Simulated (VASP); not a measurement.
Set up this calculation in VASP 6.6.1, as the native input.

* Task: single point
* Functional: PBE
* Potentials or basis: VASP PAW PBE potentials, release 64 (Hf_pv, Cu)
* Cutoff: 520 eV
* k mesh: 8 × 8 × 8
* Occupations: gaussian, width 0.1 eV
* Spin: no spin polarisation
* Dipole correction: no
* Further INCAR settings: ALGO = Normal; EDIFF = 1e-07; NBANDS = 22

The structure of Hf2Cu lies in POSCAR:

```
Hf2Cu
1.0
   -1.5847500000      1.5847500000      5.5666500000
    1.5847500000     -1.5847500000      5.5666500000
    1.5847500000      1.5847500000     -5.5666500000
Hf Cu
2 1
Direct
    0.3400000000      0.3400000000      0.0000000000
    0.6600000000      0.6600000000      0.0000000000
    0.0000000000      0.0000000000      0.0000000000
```

These files were run (other wordings do the same):

INCAR

```
SYSTEM = Hf2Cu
PREC = Accurate ; ENCUT = 520
EDIFF = 1E-7 ; ISMEAR = 0
SIGMA = 0.1 ; LREAL = .False.
LASPH = .True. ; NELM = 100
ALGO = Normal ; ISIF = 2
LWAVE = .False. ; LCHARG = .False.
GGA = PE ; NBANDS = 22
```

KPOINTS

```
Automatic mesh
0
Gamma
  8 8 8
  0 0 0
```

Potentials or basis: VASP PAW PBE potentials, release 64 (Hf_pv, Cu).

The run is started by

```console
$ cat potpaw_PBE.64/Hf_pv/POTCAR potpaw_PBE.64/Cu/POTCAR > POTCAR
$ mpirun -np 1 vasp_std > vasp.out
```

Results of the run:

```json
{
 "Pressure": "1.8 GPa",
 "Largest force": "0.638 eV/Å",
 "Band gap on the k mesh": "none (metal or under the smearing width)"
}
```

Wall time 3 min on 1 thread of Intel(R) Xeon(R) 6975P-C (Granite Rapids), on a shared host, peak memory 0.33 GiB.
